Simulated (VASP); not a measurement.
# LaB2Rh3 (P6/mmm) in VASP: single point with PBE

Aim: the single point of LaB2Rh3 with PBE.

Everything below comes from runs of VASP 6.6.1. Logs are shortened: lines on timing, memory, paths and dates and some standing lists are left out, and cuts for length are marked.

## (1) The crystal as given

The structure is hexagonal, space group P6/mmm (No. 191). The conventional cell has a = 5.526 Å, b = 5.526 Å, c = 3.165 Å, α = 90.00°, β = 90.00°, γ = 120.00°. Rh (site symmetry mmm) is surrounded by 4 B at 2.25 Å. La (site symmetry 6/mmm) is surrounded by 2 La at 3.17 Å and 12 Rh at 3.18 Å and 6 B at 3.19 Å. B (site symmetry -6m2) has 6 Rh at 2.25 Å as nearest neighbours.

## (2) Single point, PBE

File INCAR:

```
PREC = Accurate ; ENCUT = 520
EDIFF = 1E-6 ; ISMEAR = -1
SIGMA = 0.1 ; LREAL = False
LASPH = True ; NELM = 100
ALGO = Fast ; ISIF = 2
LWAVE = False ; LCHARG = False
GGA = PE ; NBANDS = 40
```

File KPOINTS:

```
regular mesh
0
Gamma
  7 7 11
```

File POSCAR:

```
LaB2Rh3
1.0
    5.5257500000      0.0000000000      0.0000000000
   -2.7628750000      4.7854420000      0.0000000000
    0.0000000000      0.0000000000      3.1654900000
Rh La B
3 1 2
Direct
    0.5000000000      0.0000000000      0.5000000000
    0.5000000000      0.5000000000      0.5000000000
    0.0000000000      0.5000000000      0.5000000000
    0.0000000000      0.0000000000      0.0000000000
    0.3333000000      0.6667000000      0.0000000000
    0.6666000000      0.3333000000      0.0000000000
```

Potentials or basis: VASP PAW PBE potentials, release 64 (Rh_pv, La, B).

On the command line:

```
cat potpaw_PBE.64/Rh_pv/POTCAR potpaw_PBE.64/La/POTCAR potpaw_PBE.64/B/POTCAR > POTCAR
mpirun -np 1 vasp_std > vasp.out
```

OUTCAR:

```text
PREC = Accurate
   ENCUT = 520
   EDIFF = 1E-6
   ISMEAR = -1
   LREAL = False
   LASPH = True
   NELM = 100
   ISIF = 2
   GGA = PE

 ion  position               nearest neighbor table
   1  0.500  0.000  0.500-   5 2.25   6 2.25   5 2.25   6 2.25   2 2.76   3 2.76   2 2.76   3 2.76
                             4 3.18   4 3.18   4 3.18   4 3.18
   2  0.500  0.500  0.500-   6 2.25   6 2.25   5 2.25   5 2.25   3 2.76   3 2.76   1 2.76   1 2.76
                             4 3.18   4 3.18   4 3.18   4 3.18
   3  0.000  0.500  0.500-   5 2.25   5 2.25   6 2.25   6 2.25   2 2.76   2 2.76   1 2.76   1 2.76
                             4 3.18   4 3.18   4 3.18   4 3.18
   4  0.000  0.000  0.000-   1 3.18   1 3.18   1 3.18   1 3.18   2 3.18   3 3.18   3 3.18   3 3.18
                             3 3.18   2 3.18   2 3.18   2 3.18
   5  0.333  0.667  0.000-   3 2.25   3 2.25   1 2.25   1 2.25   2 2.25   2 2.25
   6  0.667  0.333  0.000-   2 2.25   2 2.25   1 2.25   1 2.25   3 2.25   3 2.25

  LATTYP: Found a hexagonal cell.
 ALAT       =     5.5257500000
 C/A-ratio  =     0.5728616025

  Lattice vectors:

 A1 = (   5.5257500000,   0.0000000000,   0.0000000000)
 A2 = (  -2.7628750000,   4.7854420000,   0.0000000000)
 A3 = (   0.0000000000,   0.0000000000,   3.1654900000)

Analysis of symmetry for initial positions (statically):
=====================================================================
 Subroutine PRICEL returns:
 Original cell was already a primitive cell.

 Routine SETGRP: Setting up the symmetry group for a
 hexagonal supercell.

 Subroutine GETGRP returns: Found  4 space group operations
 (whereof  4 operations were pure point group operations)
 out of a pool of 24 trial point group operations.

The static configuration has the point symmetry C_2v.

Analysis of symmetry for dynamics (positions and initial velocities):
=====================================================================
 Subroutine PRICEL returns:
 Original cell was already a primitive cell.

 Routine SETGRP: Setting up the symmetry group for a
 hexagonal supercell.

 Subroutine GETGRP returns: Found  4 space group operations
 (whereof  4 operations were pure point group operations)
 out of a pool of 24 trial point group operations.

The dynamic configuration has the point symmetry C_2v.

 Subroutine INISYM returns: Found  4 space group operations
 (whereof  4 operations are pure point group operations),
 and found     1 'primitive' translations

----------------------------------------------------------------------------------------

                                     Primitive cell

  volume of cell :      83.7055

  direct lattice vectors                    reciprocal lattice vectors
     5.525750000  0.000000000  0.000000000     0.180970909  0.104483557  0.000000000
    -2.762875000  4.785442000  0.000000000     0.000000000  0.208967113  0.000000000
     0.000000000  0.000000000  3.165490000     0.000000000  0.000000000  0.315906858

  length of vectors
     5.525750000  5.525751840  3.165490000     0.208967183  0.208967113  0.315906858

  position of ions in fractional coordinates (direct lattice)
     0.500000000  0.000000000  0.500000000
     0.500000000  0.500000000  0.500000000
     0.000000000  0.500000000  0.500000000
     0.000000000  0.000000000  0.000000000
     0.333300000  0.666700000  0.000000000
     0.666600000  0.333300000  0.000000000

  ion indices of the primitive-cell ions
   primitive index   ion index
                 1           1
                 2           2
                 3           3
                 4           4
                 5           5
                 6           6

----------------------------------------------------------------------------------------

 KPOINTS: regular mesh

Automatic generation of k-mesh.
 Grid dimensions read from file:
 generate k-points for:    7    7   11

 Generating k-lattice:

  Cartesian coordinates                     Fractional coordinates (reciprocal lattice)
     0.025852987  0.014926222  0.000000000     0.142857143  0.000000000  0.000000000
     0.000000000  0.029852445  0.000000000     0.000000000  0.142857143  0.000000000
     0.000000000  0.000000000  0.028718805     0.000000000  0.000000000  0.090909091

  Length of vectors
     0.029852455  0.029852445  0.028718805

  Shift w.r.t. Gamma in fractional coordinates (k-lattice)
     0.000000000  0.000000000  0.000000000

 Subroutine IBZKPT returns following result:
 ===========================================

 Found     96 irreducible k-points:

 Following reciprocal coordinates:
            Coordinates               Weight
  0.000000  0.000000  0.000000      1.000000
  0.142857 -0.000000  0.000000      4.000000
  0.000000  0.142857  0.000000      2.000000
  0.285714 -0.000000  0.000000      4.000000
  0.000000  0.285714  0.000000      2.000000
  0.428571  0.000000  0.000000      4.000000
[... 16 lines left out ...]
  0.000000  0.428571  0.090909      4.000000
  0.142857  0.142857  0.090909      8.000000
 [... further k-points ...]
   k-points           NKPTS =     96   k-points in BZ     NKDIM =     96   number of bands    NBANDS=     40
   number of dos      NEDOS =    301   number of ions     NIONS =      6
   total plane-waves  NPLWV =  42336
   dimension x,y,z NGX =    42 NGY =   42 NGZ =   24
   dimension x,y,z NGXF=    84 NGYF=   84 NGZF=   48
   ions per type =               3   1   2
   NGX,Y,Z   is equivalent  to a cutoff of  12.64, 12.64, 12.60 a.u.
   NGXF,Y,Z  is equivalent  to a cutoff of  25.27, 25.27, 25.21 a.u.
 SYSTEM =  unknown system
   PREC   = accura    normal or accurate (medium, high low for compatibility)
   ISTART =      0    job   : 0-new  1-cont  2-samecut
   ICHARG =      2    charge: 1-file 2-atom 10-const
   ISPIN  =      1    spin polarized calculation?
   LNONCOLLINEAR =      F non collinear calculations
   LSORBIT =      F    spin-orbit coupling
   LASPH  =      T    aspherical Exc in radial PAW
   ENCUT  =  520.0 eV  38.22 Ry    6.18 a.u.  10.27 10.27  5.89*2*pi/ulx,y,z
   NELM   =    100;   NELMIN=  2; NELMDL= -5     # of ELM steps
   EDIFF  = 0.1E-05   stopping-criterion for ELM
   LREAL  =      F    real-space projection
   EDIFFG = 0.1E-04   stopping-criterion for IOM
   NSW    =      0    number of steps for IOM
   IBRION =     -1    ionic relax: 0-MD 1-quasi-New 2-CG
   NFREE  =      0    steps in history (QN), initial steepest desc. (CG)
   ISIF   =      2    stress and relaxation
   ISYM   =      2    0-nonsym 1-usesym 2-fastsym
   POTIM  = 0.5000    time-step for ionic-motion
   TEBEG  =    0.0;   TEEND  =   0.0 temperature during run
   PSTRESS=    0.0 pullay stress
   NELECT =      62.0000    total number of electrons
   NUPDOWN=      -1.0000    fix difference up-down
   EMIN   =  10.00;   EMAX   =-10.00  energy-range for DOS
   EFERMI =   0.00;   METHOD = LEGACY
   ISMEAR =    -1;   SIGMA  =   0.10  broadening in eV -4-tet -1-fermi 0-gaus
   EFERMI_NEDOS =   21; number of points for ismear=-14 and -15
   IALGO  =     68    algorithm
   IMIX   =      4    mixing-type and parameters
     AMIX     =   0.40;   BMIX     =  1.00
     AMIX_MAG =   1.60;   BMIX_MAG =  1.00
  volume/ion in A,a.u.               =      13.95        94.15
  Fermi-wavevector in a.u.,A,eV,Ry     =   1.481224  2.799107 29.851504  2.194024
  Thomas-Fermi vector in A             =   2.595160
   LORBIT       =      0    0 simple, 1 ext, 2 COOP (PROOUT), +10 PAW based schemes
   GGA     = PE    functional components
   LHFCALC =     F    Hartree Fock is set to
   AEXX    =    0.0000 exact exchange contribution
   IVDW    =     0    specifies the selected vdW correction
   LEPSILON=     F    determine dielectric tensor
   LRPA    =     F    only Hartree local field effects (RPA)
 non-spin polarized calculation
 RMM-DIIS sequential band-by-band and
  energy-cutoff  :      520.00
  volume of cell :       83.71
 maximum number of plane-waves:      2272
 NGX is ok and might be reduce to    42
   NGX = 21   NGY = 21   NGZ = 11

 number of electron      61.9999987 magnetization

 Free energy of the ion-electron system (eV)
  ---------------------------------------------------
  ext. energy  EPLUGINS =         0.00000000
  ---------------------------------------------------
  free energy    TOTEN  =       -44.11118059 eV

  energy without entropy =      -44.00886653  energy(sigma->0) =      -44.06002356

 E-fermi :  10.5945     XC(G=0): -12.5930

 val. band max:       10.5610104198   @ k =   0.0000   0.0000   0.0000
 cond. band min:      10.5974399344   @ k =   0.0000   0.2857   0.4545
 fundamental gap:      0.0364295146
 Fermi energy:        10.5945388056

 k-point     1 :       0.0000    0.0000    0.0000
  band No.  band energies     occupation
      1     -36.3757      2.00000
      2     -36.0557      2.00000
      3     -36.0556      2.00000
      4     -35.9638      2.00000
      5     -35.9152      2.00000
      6     -35.9149      2.00000
[... 32 lines left out ...]
     39      13.5007      0.00000
     40      13.5416      0.00000

 k-point     2 :       0.1429   -0.0000    0.0000
  band No.  band energies     occupation
      1     -36.3603      2.00000
      2     -36.0651      2.00000
      3     -36.0504      2.00000
      4     -35.9617      2.00000
      5     -35.9171      2.00000
      6     -35.9151      2.00000
[... 32 lines left out ...]
     39      13.5068      0.00000
     40      13.5343      0.00000

 k-point     3 :       0.0000    0.1429    0.0000
  band No.  band energies     occupation
      1     -36.3603      2.00000
      2     -36.0653      2.00000
      3     -36.0503      2.00000
      4     -35.9616      2.00000
      5     -35.9173      2.00000
      6     -35.9149      2.00000
[... 853 lines left out ...]
  band No.  band energies     occupation
      1     -36.2726      2.00000
      2     -36.1290      2.00000
      3     -36.0269      2.00000
      4     -35.9550      2.00000
      5     -35.9360      2.00000
      6     -35.9207      2.00000
[... 32 lines left out ...]
     39      13.5215      0.00000
     40      13.7014      0.00000

 k-point    24 :       0.1429    0.1429    0.0909
  band No.  band energies     occupation
      1     -36.3311      2.00000
      2     -36.0846      2.00000
      3     -36.0401      2.00000
      4     -35.9639      2.00000
      5     -35.9271      2.00000
      6     -35.9208      2.00000
[... 32 lines left out ...]
     39      13.5088      0.00000
     40      13.5764      0.00000

 [... further k-points ...]

------------------------ aborting loop because EDIFF is reached ----------------------------------------

  FORCE on cell =-STRESS in cart. coord.  units (eV):
  Direction    XX          YY          ZZ          XY          YZ          ZX
  --------------------------------------------------------------------------------------
  -------------------------------------------------------------------------------------
  Total       -0.9935152     -0.9953935     -1.0803441      0.0000000      0.0000000      0.0000000
  in kB      -19.0165128    -19.0524648    -20.6784718      0.0000000      0.0000000      0.0000000
  external PRESSURE =     -19.5824832 kB  Pullay stress =       0.0000000 kB

 VOLUME and BASIS-vectors are now :
 -----------------------------------------------------------------------------
  energy-cutoff  :      520.00
  volume of cell :       83.71
      direct lattice vectors                 reciprocal lattice vectors
     5.525750000  0.000000000  0.000000000     0.180970909  0.104483557  0.000000000
    -2.762875000  4.785442000  0.000000000     0.000000000  0.208967113  0.000000000
     0.000000000  0.000000000  3.165490000     0.000000000  0.000000000  0.315906858

 POSITION                                       TOTAL-FORCE (eV/Angst)
 -----------------------------------------------------------------------------------
      2.76288      0.00000      1.58275        -0.000002      0.000000      0.000000
      1.38144      2.39272      1.58275        -0.000462      0.000283      0.000000
     -1.38144      2.39272      1.58275        -0.000462     -0.000283      0.000000
      0.00000      0.00000      0.00000        -0.000230      0.000000      0.000000
     -0.00028      3.19045      0.00000         0.000578     -0.001257      0.000000
      2.76260      1.59499      0.00000         0.000578      0.001257      0.000000
 -----------------------------------------------------------------------------------
    total drift:                                0.000073     -0.000000      0.000000

  FREE ENERGIE OF THE ION-ELECTRON SYSTEM (eV)
  ---------------------------------------------------
  free  energy   TOTEN  =       -44.1111805908 eV

  energy  without entropy=      -44.0088665260  energy(sigma->0) =      -44.06002356
```

Wall time 14 min (1 thread of Intel Xeon Platinum 8488C (Sapphire Rapids), shared host); peak memory 0.43 GiB.

What came out:

```yaml
Free_energy: -44.1112 eV
Pressure: -2.0 GPa
Band_gap_on_the_k_mesh: none (metal or under the smearing width)
```

The run has no spin-orbit coupling, so splittings on La are missing.
